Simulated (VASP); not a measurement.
**Sr2NiN2: work function with PBE**

The system is Sr2NiN2, a slab with vacuum.

```xyz
10
Lattice="3.8515 0.0000 0.0000 0.0000 3.8515 0.0000 0.0000 0.0000 25.7147" Properties=species:S:1:pos:R:3 pbc="T T T"
N     0.0000    0.0000    7.5000
N     1.9258    1.9258   10.2230
N     1.9258    1.9258   13.7361
N     0.0000    0.0000   16.4591
Sr    1.9258    1.9258    7.5763
Sr    0.0000    0.0000   10.1197
Sr    0.0000    0.0000   13.8124
Sr    1.9258    1.9258   16.3558
Ni    1.9258    1.9258   11.9786
Ni    0.0000    0.0000   18.2147
```

The cell isn't the ideal one: the (0 0 1) slab of Sr2NiN2, cut from the database cell, not relaxed.

```
Program                : VASP 6.6.1
Task                   : work function
Functional             : PBE
Potentials or basis    : VASP PAW PBE potentials, release 64 (N, Sr_sv, Ni)
Cutoff                 : 520 eV
k mesh                 : 7 × 7 × 1
Occupations            : gaussian, width 0.05 eV
Spin                   : collinear spin, ferromagnetic start
Starting moments       : [0.0, 0.0, 0.0, 0.0, 0.0, 0.0, 0.0, 0.0, 1.0, 1.0] μB
Dipole correction      : yes
Further INCAR settings : ALGO = Fast; EDIFF = 1e-06
```

```json
{
  "Largest force": "1.313 eV/Å",
  "Band gap on the k mesh": "none (metal or under the smearing width)",
  "Net moment": "1.67 μB per cell",
  "Site moments": "N -0.01, +0.27, +0.20, +0.01; Sr -0.01, +0.03, +0.02, +0.01; Ni +0.84, +0.02 μB",
  "Valence electrons inside the program's atomic spheres": "N 3.49, 3.61, 3.58; Sr 8.03, 8.05, 8.04; Ni 9.51, 9.17",
  "Work function of the upper face": "3.51 eV",
  "Work function of the lower face": "4.04 eV"
}
```

Forces in eV/Å, atoms in the order of the input:
```
N    0.000  0.000  0.871
N    0.000  0.000  0.520
N    0.000  0.000 -0.035
N    0.000  0.000  0.588
Sr   0.000  0.000 -0.863
Sr   0.000  0.000 -0.266
Sr   0.000  0.000  0.006
Sr   0.000  0.000  0.763
Ni   0.000  0.000 -0.271
Ni   0.000  0.000 -1.313
```

Levels at points of the mesh, in eV from the Fermi level:
Spin up:
| k point | band 39 | band 40 | band 41 | band 42 | band 43 | band 44 |
| --- | --- | --- | --- | --- | --- | --- |
| (0.00, 0.00, 0.00) | 0.29 | 0.29 | 0.54 | 0.54 | 0.60 | 2.18 |
Spin down:
| k point | band 35 | band 36 | band 37 | band 38 | band 39 | band 40 | band 41 | band 42 | band 43 | band 44 |
| --- | --- | --- | --- | --- | --- | --- | --- | --- | --- | --- |
| (0.00, 0.00, 0.00) | -0.41 | -0.16 | 0.29 | 0.29 | 0.32 | 0.32 | 0.61 | 1.16 | 1.16 | 2.28 |

Wall time 30 min on 1 thread of Intel(R) Xeon(R) 6975P-C (Granite Rapids) (shared host), peak memory 0.75 GiB.
